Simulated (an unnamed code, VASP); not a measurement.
# Cross-check of CaBr2 between VASP and the unnamed code

Wanted: the spread between two codes on one cell, functional and k mesh. The cell is taken from a series of runs on this material, whose earlier steps may have relaxed, scaled, displaced or heated it; both programs get it as it stands.

Calculated with the unnamed code; plane waves, with VASP 6.6.1 beside it; PBE0.

### Step 1. The structure

Symmetry: Pnnm, No. 58, orthorhombic system. The conventional cell has a = 6.584 Å, b = 6.871 Å, c = 4.342 Å, α = 90.00°, β = 90.00°, γ = 90.00°. Br has 3 Ca at 2.88 to 2.91 Å nearest. Nearest to Ca lie 6 Br at 2.88 to 2.91 Å. Farther neighbours and most contacts between anions are not listed.

### Step 2. VASP: single point, PBE0

A single point takes one fixed geometry, so differences don't come from the geometry; what else differs is listed under the comparison.

Lines of VASP's logs that name or quote its potential files are left out.

The run reads the wave functions of an earlier VASP run, which isn't shown here.

File INCAR:

```
SYSTEM = CaBr2
PREC = Accurate
ENCUT = 400
EDIFF = 1E-06
NELM = 100
ISMEAR = 0
SIGMA = 0.01
LREAL = .FALSE.
ALGO = Normal
LHFCALC = .TRUE.
AEXX = 0.25
GGA = PE
LASPH = .TRUE.
NBANDS = 30
PRECFOCK = Fast
LORBIT = 11
LWAVE = .FALSE.
LCHARG = .FALSE.
NCORE = 8
ISIF = 2
```

File POSCAR:

```
CaBr2
1.0
    6.5840000000      0.0000000000      0.0000000000
    0.0000000000      6.8710000000      0.0000000000
    0.0000000000      0.0000000000      4.3420000000
Br Ca
4 2
Direct
    0.2308080520      0.8350637098      0.5000000000
    0.7691919480      0.1649362902      0.5000000000
    0.7308080520      0.6649362902      0.0000000000
    0.2691919480      0.3350637098      0.0000000000
    0.5000000000      0.5000000000      0.5000000000
    0.0000000000      0.0000000000      0.0000000000
```

File KPOINTS:

```
Automatic mesh
0
Gamma
2 2 3
0 0 0
```

The projector-augmented-wave data sets are Br and Ca_sv (PBE family, release 64).

The run is started by

```sh
mpirun -np 8 vasp_std
```

Numbers of over 12 decimals in the logs are rounded to 6 here.

The program printed:

```text
[banner, memory and clock lines left out]
running    8 mpi-ranks, on    1 nodes
 distrk:  each k-point on    8 cores,    1 groups
 distr:  one band on    8 cores,    1 groups

 POSCAR found type information on POSCAR BrCa
 POSCAR found :  2 types and       6 ions
|                                                                             |
|           W    W    AA    RRRRR   N    N  II  N    N   GGGG   !!!           |
|           W    W   A  A   R    R  NN   N  II  NN   N  G    G  !!!           |
|           W    W  A    A  R    R  N N  N  II  N N  N  G       !!!           |
|           W WW W  AAAAAA  RRRRR   N  N N  II  N  N N  G  GGG   !            |
|           WW  WW  A    A  R   R   N   NN  II  N   NN  G    G                |
|           W    W  A    A  R    R  N    N  II  N    N   GGGG   !!!           |
|                                                                             |
|     For optimal performance we recommend to set                             |
|       NCORE = 2 up to number-of-cores-per-socket                            |
|     NCORE specifies how many cores store one orbital (NPAR=cpu/NCORE).      |
|     This setting can greatly improve the performance of VASP for DFT.       |
|     The default, NCORE=1 might be grossly inefficient on modern             |
|     multi-core architectures or massively parallel machines. Do your        |
|     Unfortunately you need to use the default for GW and RPA                |
|     calculations (for HF NCORE is supported but not extensively tested      |
|     yet).                                                                   |
|                                                                             |

 LDA part: xc-table for (Slater+PW92), standard interpolation
 found WAVECAR, reading the header
 POSCAR, INCAR and KPOINTS ok, starting setup
 FFT: planning ... GRIDC
 FFT: planning ... GRID_SOFT
 FFT: planning ... GRID
 reading WAVECAR
 the WAVECAR file was read successfully
 initial charge from wavefunction
 entering main loop
       N       E                     dE             d eps       ncg     rms          rms(c)
DAV:   1    -0.275133095386E+02   -0.27513E+02   -0.90206E-01   542   0.508E+00    0.994E-01
DAV:   2    -0.275287155038E+02   -0.15406E-01   -0.56277E-02   624   0.132E+00    0.585E-01
DAV:   3    -0.275239997195E+02    0.47158E-02   -0.49655E-03   590   0.484E-01    0.361E-01
DAV:   4    -0.275223336485E+02    0.16661E-02   -0.30323E-03   650   0.295E-01    0.219E-01
DAV:   5    -0.275219709996E+02    0.36265E-03   -0.11878E-03   778   0.147E-01    0.132E-01
DAV:   6    -0.275218672580E+02    0.10374E-03   -0.22971E-04   680   0.634E-02    0.769E-02
DAV:   7    -0.275218295063E+02    0.37752E-04   -0.59859E-05   676   0.323E-02    0.437E-02
DAV:   8    -0.275218169594E+02    0.12547E-04   -0.15346E-05   546   0.185E-02    0.245E-02
DAV:   9    -0.275218133134E+02    0.36459E-05   -0.55474E-06   540   0.123E-02    0.140E-02
DAV:  10    -0.275218124777E+02    0.83571E-06   -0.15540E-06   380   0.756E-03
   1 F= -.27521812E+02 E0= -.27521812E+02  d E =-.233061E-18
```

OUTCAR, selected parts (step 2):

```text
ion  position               nearest neighbor table
   1  0.231  0.835  0.500-   6 2.88   6 2.88   5 2.91
   2  0.769  0.165  0.500-   6 2.88   6 2.88   5 2.91
   3  0.731  0.665  0.000-   5 2.88   5 2.88   6 2.91
   4  0.269  0.335  0.000-   5 2.88   5 2.88   6 2.91
   5  0.500  0.500  0.500-   3 2.88   4 2.88   3 2.88   4 2.88   1 2.91   2 2.91
   6  0.000  0.000  0.000-   1 2.88   2 2.88   1 2.88   2 2.88   3 2.91   4 2.91

  LATTYP: Found a simple orthorhombic cell.
 ALAT       =     4.3420000000
 B/A-ratio  =     1.5163519116
 C/A-ratio  =     1.5824504836

 Subroutine GETGRP returns: Found  8 space group operations
 (whereof  4 operations were pure point group operations)

The static configuration has the point symmetry C_2h.
 The point group associated with its full space group is D_2h.

 Found      8 irreducible k-points:

   k-points           NKPTS =      8   k-points in BZ     NKDIM =     12   number of bands    NBANDS=     30

   dimension x,y,z NGX =    48 NGY =   48 NGZ =   28
   dimension x,y,z NGXF=    96 NGYF=   96 NGZF=   56

   ENCUT  =  400.0 eV  29.40 Ry    5.42 a.u.  10.74 11.20  7.08*2*pi/ulx,y,z

   NELECT =      48.0000    total number of electrons

 k-points in reciprocal lattice and weights: Automatic mesh
   0.00000000  0.00000000  0.00000000       0.083
   0.50000000  0.00000000  0.00000000       0.083
   0.00000000  0.50000000  0.00000000       0.083
   0.50000000  0.50000000  0.00000000       0.083
   0.00000000  0.00000000  0.33333333       0.167
   0.50000000  0.00000000  0.33333333       0.167
   0.00000000  0.50000000  0.33333333       0.167
   0.50000000  0.50000000  0.33333333       0.167

  exchange ACFDT corr.  =         0.00000000  see jH, gK, PRB 81, 115126

 average (electrostatic) potential at core
       1 -60.0902       2 -60.0902       3 -60.0902       4 -60.0902       5 -43.1841
       6 -43.1841

 E-fermi :  -1.6351

 k-point     1 :       0.0000    0.0000    0.0000
  band No.  band energies     occupation
    ...
     20      -2.8002      2.00000
     21      -2.0400      2.00000
     22      -1.7236      2.00000
     23      -1.7053      2.00000
     24      -1.6944      2.00000
     25       5.0160      0.00000
     26       5.0908      0.00000
     27       5.7434      0.00000
     28       6.2023      0.00000
     29       6.3524      0.00000
    ...

 k-point     2 :       0.5000    0.0000    0.0000
  band No.  band energies     occupation
    ...
     20      -2.7637      2.00000
     21      -2.3738      2.00000
     22      -2.3738      2.00000
     23      -1.7814      2.00000
     24      -1.7814      2.00000
     25       5.6131      0.00000
     26       5.6131      0.00000
     27       6.4412      0.00000
     28       6.4412      0.00000
     29       6.5678      0.00000
    ...

 k-point     3 :       0.0000    0.5000    0.0000
  band No.  band energies     occupation
    ...
     20      -2.8768      2.00000
     21      -2.4280      2.00000
     22      -2.4280      2.00000
     23      -1.9307      2.00000
     24      -1.9307      2.00000
     25       5.5722      0.00000
     26       5.5722      0.00000
     27       6.3942      0.00000
     28       6.3942      0.00000
     29       6.6544      0.00000
    ...

  Total        0.8133053      0.8199409      1.0043327     -0.0000000      0.0000000      0.0000000
  in kB        6.6338340      6.6879577      8.1919744     -0.0000000      0.0000000      0.0000000
  external PRESSURE =       7.1712554 kB  Pullay stress =       0.0000000 kB

  energy-cutoff  :      400.00
  volume of cell :      196.43
      direct lattice vectors                 reciprocal lattice vectors
     6.584000000  0.000000000  0.000000000     0.151883354  0.000000000  0.000000000
     0.000000000  6.871000000  0.000000000     0.000000000  0.145539223  0.000000000
     0.000000000  0.000000000  4.342000000     0.000000000  0.000000000  0.230308614

 POSITION                                       TOTAL-FORCE (eV/Angst)
 -----------------------------------------------------------------------------------
      1.51964      5.73772      2.17100         0.037769     -0.010398     -0.000000
      5.06436      1.13328      2.17100        -0.037769      0.010398      0.000000
      4.81164      4.56878      0.00000         0.037769      0.010398      0.000000
      1.77236      2.30222      0.00000        -0.037769     -0.010398      0.000000
      3.29200      3.43550      2.17100         0.000000      0.000000      0.000000
      0.00000      0.00000      0.00000         0.000000      0.000000      0.000000
 -----------------------------------------------------------------------------------
    total drift:                                0.000000      0.000000     -0.000000

  FREE ENERGIE OF THE ION-ELECTRON SYSTEM (eV)
  ---------------------------------------------------
  free  energy   TOTEN  =       -27.5218124777 eV

  energy  without entropy=      -27.5218124777  energy(sigma->0) =      -27.52181248

 total charge
# of ion       s       p       d       tot
------------------------------------------
    1        1.594   3.357   0.004   4.954
    2        1.594   3.357   0.004   4.954
    3        1.594   3.357   0.004   4.954
    4        1.594   3.357   0.004   4.954
    5        2.024   5.856   0.175   8.055
    6        2.024   5.856   0.175   8.055
--------------------------------------------------
tot         10.424  25.139   0.364  35.927

[... 3 further parts left out ...]
```

The run ends at a pressure of 0.72 GPa, with forces up to 0.039 eV/Å.

### Step 3. The unnamed code: single point, PBE0

The unnamed code runs on its default PAW (the set named soft_2) files.

The same cell, functional and mesh now go to the unnamed code, which takes its cutoff from its data sets.

File input.yaml:

```yaml
crystal:
  lattice:
    - [6.584, 0.0, 0.0]
    - [0.0, 6.871, 0.0]
    - [0.0, 0.0, 4.342]
  atoms:
    - { symbol: Br, position: [0.230808052, 0.8350637098, 0.5] }
    - { symbol: Br, position: [0.769191948, 0.1649362902, 0.5] }
    - { symbol: Br, position: [0.730808052, 0.6649362902, 0.0] }
    - { symbol: Br, position: [0.269191948, 0.3350637098, 0.0] }
    - { symbol: Ca, position: [0.5, 0.5, 0.5] }
    - { symbol: Ca, position: [0.0, 0.0, 0.0] }
kpoints:
  mp_grid: { grid: [2, 2, 3] }
scf:
  occupations: { method: fixed }
hamiltonian:
  xc: pbe0
output:
  efg: { quadrupole_moments_barn: { Br: 0.2579, Ca: -0.0408 } }
```

The run is started by

```sh
dft run input.yaml --threads 2 --pin off --max-ram 4096MiB --backend cpu --events-out ev --progress --plain --runs-dir out
```

The program printed:

```text
Engine: dft, aarch64-unknown-linux-gnu
Pseudopotentials: kind: paw
Pseudopotential: Br, paw, valence charge 7, recommended cutoff 420 eV (normal), Br.paw
Pseudopotential: Ca, paw, valence charge 10, recommended cutoff 420 eV (normal), Ca.paw
Functional definition: PBE0
  parameter a = 0.25
  parameter kappa = 0.804
  parameter beta = 0.066725
  exchange = (1 - a)*pbe_x(kappa = kappa, mu = beta*pi^2/3) + a*exact_x
  correlation = pbe_c(beta = beta)
davidson cushion auto → on  (no smearing: the cushion is to keep the highest requested band from converging to the state above it; pin scf.eigensolver.cushion to override)
Crystal: 6 atoms, lattice volume = 196.426 Å³
Basis set: ecut = 420 eV, 3839 PW (Γ)
Bands: 30, of which v1, the nominal top of the filled ones, is band 24 counted from 1 (23 counted from 0)
Symmetry: 8 space group operations
Space group: Pnnm (ITA 58), of the structure as read, at distance tolerance 5.8e-5 Å
k-points: 8 of 12
Non-local potential: Br, projectors of the file, l = 0: 2, l = 1: 2, l = 2: 2
Non-local potential: Ca, projectors of the file, l = 0: 3, l = 1: 2, l = 2: 2
PAW form: soft (Blöchl's): semilocal exchange-correlation on the pseudo side does not see the compensation charge
PAW frozen core: Br, regenerated for the run's functional, and the local potential with it (the file was generated under x = pbe(κ = 0.804, μ = 0.219515), c = pbe(β = 0.066725))
PAW frozen core: Ca, regenerated for the run's functional, and the local potential with it (the file was generated under x = pbe(κ = 0.804, μ = 0.219515), c = pbe(β = 0.066725))
PAW one-centre angular grid: Br, 110 points (default); XC on 64 Gauss nodes
PAW one-centre angular grid: Ca, 110 points (default); XC on 64 Gauss nodes
Initial density: superposition of atomic densities (neutral atoms: chi_scale 0, normalization atom), corrected by the library's trained network
Initial wavefunctions: pseudopotential atomic-orbital guess
Functional: x = pbe(κ = 0.804, μ = 0.219515), c = pbe(β = 0.066725), warm-up for x = 0.75 pbe(κ = 0.804, μ = 0.219515) + 0.25 exact, c = pbe(β = 0.066725)
SCF iter   1: F=—  HF=-14778.683978 eV  |F-HF|=—  |Δ(HF+E_count)|=         —  Δρ=1.43e-3  dr2=5.51e-3  ethr=1.77e-3  ⟨swp⟩=12.6  Hψ=1379  notcnv=0
preconditioner: auto → none  [insulator: Δε(μ)=4.575 eV  Ē_g=9.637 eV  n_scr=38 (ndim 8)  ℏωp=15.0 eV  f_vac=0.043]
iter 2 solved again at ethr=3.12e-7 eV; its pass at ethr=1.15e-5 eV (dr2=1.50e-4 eV) is discarded
SCF iter   2: F=-14778.684501 eV  HF=-14778.684391 eV  |F-HF|=1.09e-4  |Δ(HF+E_count)|=   4.13e-4  Δρ=2.99e-4  dr2=1.52e-4  ethr=3.12e-7  ⟨swp⟩=4.0  Hψ=1501  notcnv=0
SCF 1 stopped early in 2 iterations: F = -14778.684501 eV  dr2 = 1.52e-4
  greatest PAW one-centre occupation: 0.995 electrons in one spin orbital (limit 2), on the Ca atom at site 5 (counted from 0), in its partial waves of l = 0
Initial density: handed on by an earlier stage of this run
Initial wavefunctions: those handed on with the density
Functional: x = 0.75 pbe(κ = 0.804, μ = 0.219515) + 0.25 exact, c = pbe(β = 0.066725)
Frozen-core exchange: fock
SCF iter   1: F=—  HF=-14788.527556 eV  |F-HF|=—  |Δ(HF+E_count)|=         —  Δρ=3.53e-3  dr2=3.49e-2  ethr=3.17e-6  ⟨swp⟩=10.1  Hψ=1474  notcnv=0
preconditioner: auto → none  [insulator: Δε(μ)=6.721 eV  Ē_g=12.504 eV  n_scr=38 (ndim 8)  ℏωp=15.0 eV  f_vac=0.042]
SCF iter   2: F=—  HF=-14788.512259 eV  |F-HF|=—  |Δ(HF+E_count)|=   1.53e-2  Δρ=1.46e-3  dr2=4.25e-3  ethr=3.17e-6  ⟨swp⟩=5.9  Hψ=949  notcnv=0
SCF iter   3: F=—  HF=-14788.531010 eV  |F-HF|=—  |Δ(HF+E_count)|=   1.88e-2  Δρ=7.72e-4  dr2=1.76e-3  ethr=3.17e-6  ⟨swp⟩=5.5  Hψ=933  notcnv=0
SCF iter   4: F=—  HF=-14788.530245 eV  |F-HF|=—  |Δ(HF+E_count)|=   7.65e-4  Δρ=1.47e-4  dr2=8.45e-5  ethr=3.17e-6  ⟨swp⟩=4.5  Hψ=692  notcnv=0
SCF iter   5: F=—  HF=-14788.530863 eV  |F-HF|=—  |Δ(HF+E_count)|=   6.17e-4  Δρ=9.79e-5  dr2=3.68e-5  ethr=6.13e-8  ⟨swp⟩=6.2  Hψ=982  notcnv=0
SCF iter   6: F=-14788.530848 eV  HF=-14788.530848 eV  |F-HF|=1.54e-7  |Δ(HF+E_count)|=   1.45e-5  Δρ=1.97e-5  dr2=1.33e-6  ethr=6.13e-8  ⟨swp⟩=4.5  Hψ=725  notcnv=0
SCF 2 stopped early in 6 iterations: F = -14788.530848 eV  dr2 = 1.33e-6
  greatest PAW one-centre occupation: 0.996 electrons in one spin orbital (limit 2), on the Ca atom at site 5 (counted from 0), in its partial waves of l = 0
hybrid outer 1: dexx = +2.516e-2 eV, tail = 7.34e-5 eV
Frozen-core exchange: fock
SCF iter   1: F=—  HF=-14788.532172 eV  |F-HF|=—  |Δ(HF+E_count)|=         —  Δρ=4.41e-5  dr2=2.84e-6  ethr=7.64e-7  ⟨swp⟩=5.5  Hψ=758  notcnv=0
preconditioner: auto → none  [insulator: Δε(μ)=6.693 eV  Ē_g=12.330 eV  n_scr=38 (ndim 8)  ℏωp=15.0 eV  f_vac=0.045]
iter 2 solved again at ethr=4.76e-10 eV; its pass at ethr=5.02e-9 eV (dr2=2.28e-7 eV) is discarded
SCF iter   2: F=—  HF=-14788.532173 eV  |F-HF|=—  |Δ(HF+E_count)|=   1.37e-6  Δρ=1.54e-5  dr2=2.35e-7  ethr=4.76e-10  ⟨swp⟩=2.5  Hψ=1374  notcnv=0  defer=4
SCF iter   3: F=-14788.532173 eV  HF=-14788.532173 eV  |F-HF|=1.31e-8  |Δ(HF+E_count)|=   6.82e-8  Δρ=5.04e-6  dr2=2.22e-8  ethr=4.76e-10  ⟨swp⟩=4.6  Hψ=727  notcnv=0
SCF 3 converged in 3 iterations: F = -14788.532173 eV  dr2 = 2.22e-8
hybrid outer 2: dexx = +2.831e-6 eV, tail = 8.33e-8 eV, Δε = 2.16e-3 eV (about 6.84e-5 eV left of the loop's levels)
the search or the solves at the SCF's close seem to have found levels that the self-consistency loop had missed (the run counts 1). By its estimate they hold under 1e-12 electrons; where the run keeps them, the occupations were computed again with them
hybrid SCF converged: 2 outer / 9 inner (+2 warm-up), last move |dexx| = 2.83e-6 eV, tail = 8.33e-8 eV
Stability not checked: this state was not tested for a lower state beside it, because the functional holds exact exchange (a hybrid, or Hartree-Fock), whose exchange loop this test does not read (fock_operator; see scf.lower_state_search)
Free energy (F): -14788.532174 eV
Frozen-core exchange: fock
Harris-Foulkes:  -14788.532174 eV  (|F-HF|=1.31e-8)
Internal energy: -14788.532174 eV  (E = F + TS)
E sigma→0 (E₀):  -14788.532174 eV
Fermi energy:    0.912320 eV
--- Per-component energies (eV) ---
  E_band       = -524.367478
  E_kinetic    = 1090.177739
  E_local      = -2750.770054  (includes V_loc(G=0)·N_el)
  E_nonlocal   = 406.205736
  E_hartree    = 880.102208
  E_xc         = -1022.760571
  E_vxc        = -586.518543  (∫ρ·V_xc dr)
  E_exx        = -130.458158  (= α·E_x^exact, valence–valence)
  E_paw        = -10894.118497  (= ΣΔE_a)
  E_vpaw       = -182.749681  (= ΣTr[D̂ρ^β])
  E_aug_tail   = -0.000011  (compensation charges beyond the density's cutoff)
  E_ewald      = -2365.239733
  E_core_change = -1.670833  (= ΣΔE_core)
  E_smearing   = -0.000000  (= −TS)
  E_closure    = -0.000000  (closes the sum)
  Σ components = -14788.532174   (vs F -14788.532174, Δ=0.00e0)
--- PAW observables at the nuclei: V_zz in 10²¹ V/m², potentials from the cell's mean, atoms counted from 1 ---
  atom   1  Br V_zz =   -11.371147   η = 0.4963   by run symmetry: allowed   C_q = -70.9104 MHz
            electrostatic potential = -4905.176128 V   contact ρ = none
  atom   2  Br V_zz =   -11.371147   η = 0.4963   by run symmetry: allowed   C_q = -70.9104 MHz
            electrostatic potential = -4905.176128 V   contact ρ = none
  atom   3  Br V_zz =   -11.371147   η = 0.4963   by run symmetry: allowed   C_q = -70.9104 MHz
            electrostatic potential = -4905.176128 V   contact ρ = none
  atom   4  Br V_zz =   -11.371147   η = 0.4963   by run symmetry: allowed   C_q = -70.9104 MHz
            electrostatic potential = -4905.176128 V   contact ρ = none
  atom   5  Ca V_zz =    -0.738744   η = 0.2351   by run symmetry: allowed   C_q = +0.7288 MHz
            electrostatic potential = -2210.341925 V   contact ρ = none
  atom   6  Ca V_zz =    -0.738744   η = 0.2351   by run symmetry: allowed   C_q = +0.7288 MHz
            electrostatic potential = -2210.341925 V   contact ρ = none
--- Band table (eV; the first three rows and the last of 8) ---
  k-point 0: bands = [... 20 lower, 0.5674, 0.8843, 0.9031, 0.9123, 7.6050, 7.6609]
  k-point 1: bands = [... 20 lower, -0.1509, 0.4799, 0.4935, 0.5094, 8.6077, 8.7320]
  k-point 2: bands = [... 20 lower, 0.1768, 0.1768, 0.6753, 0.6753, 8.1435, 8.1435]
  k-point 7: bands = [... 20 lower, 0.4775, 0.4775, 0.4885, 0.4885, 8.6521, 8.6521]
  guard bands above this table: 4 of the run's 30 bands. The solve was not asked for them (output.publish_guard_bands: true or output.eigenvalues: true publishes all)
```

Wall time 20 s (2 threads of Arm Neoverse V1, shared host); peak memory 1.7 GiB.

Reading the cycles: dr2 is the Hartree energy of the density residual (eV), the measure of convergence; HF is the Harris–Foulkes estimate of the energy, which meets the free energy F at convergence.

### Step 4. Side by side

Known differences besides the potentials themselves: exact exchange at q = 0 is treated differently, which shows on coarse meshes; VASP keeps PBE cores, the unnamed code makes them for the functional; fixed occupations in the unnamed code, narrow Gaussian smearing in VASP; the cutoff is 420 eV in the unnamed code and 400 eV in VASP; VASP takes a coarser grid for exact exchange (PRECFOCK = Fast). Total energies have different zeros and are not compared.

The two programs side by side:

| quantity | unnamed code | VASP | difference |
| --- | --- | --- | --- |
| gap on the k mesh (eV) | 6.693 | 6.710 | -0.018 |

A gap on the mesh is an upper bound, since the band edges may lie between its points.

### Step 5. Outcome

```yaml
difference_in_gap_on_the_k_mesh_single_point_pbe0: -0.018 eV
```

The difference in gap on the k mesh is -0.018 eV (single point, PBE0), within the 0.08 eV picked in this series as the mark of a large difference. How closely two codes agree says nothing of how well the functional describes the real material.

[Lines on the potential files, build, host, timing and source positions are cut from VASP's logs without a mark.]

[Logs are printed without paths, hosts, clocks, repeated set-up lines and the standing remarks that a program may print on its own settings, such as how far it seeks lower states.]

[Hosts, paths, dates, database ids (printed as entryN), source tags and the programs' standing remarks are cut or masked in the printed files.]

[VASP runs that did not converge can be left out without a line of their own.]
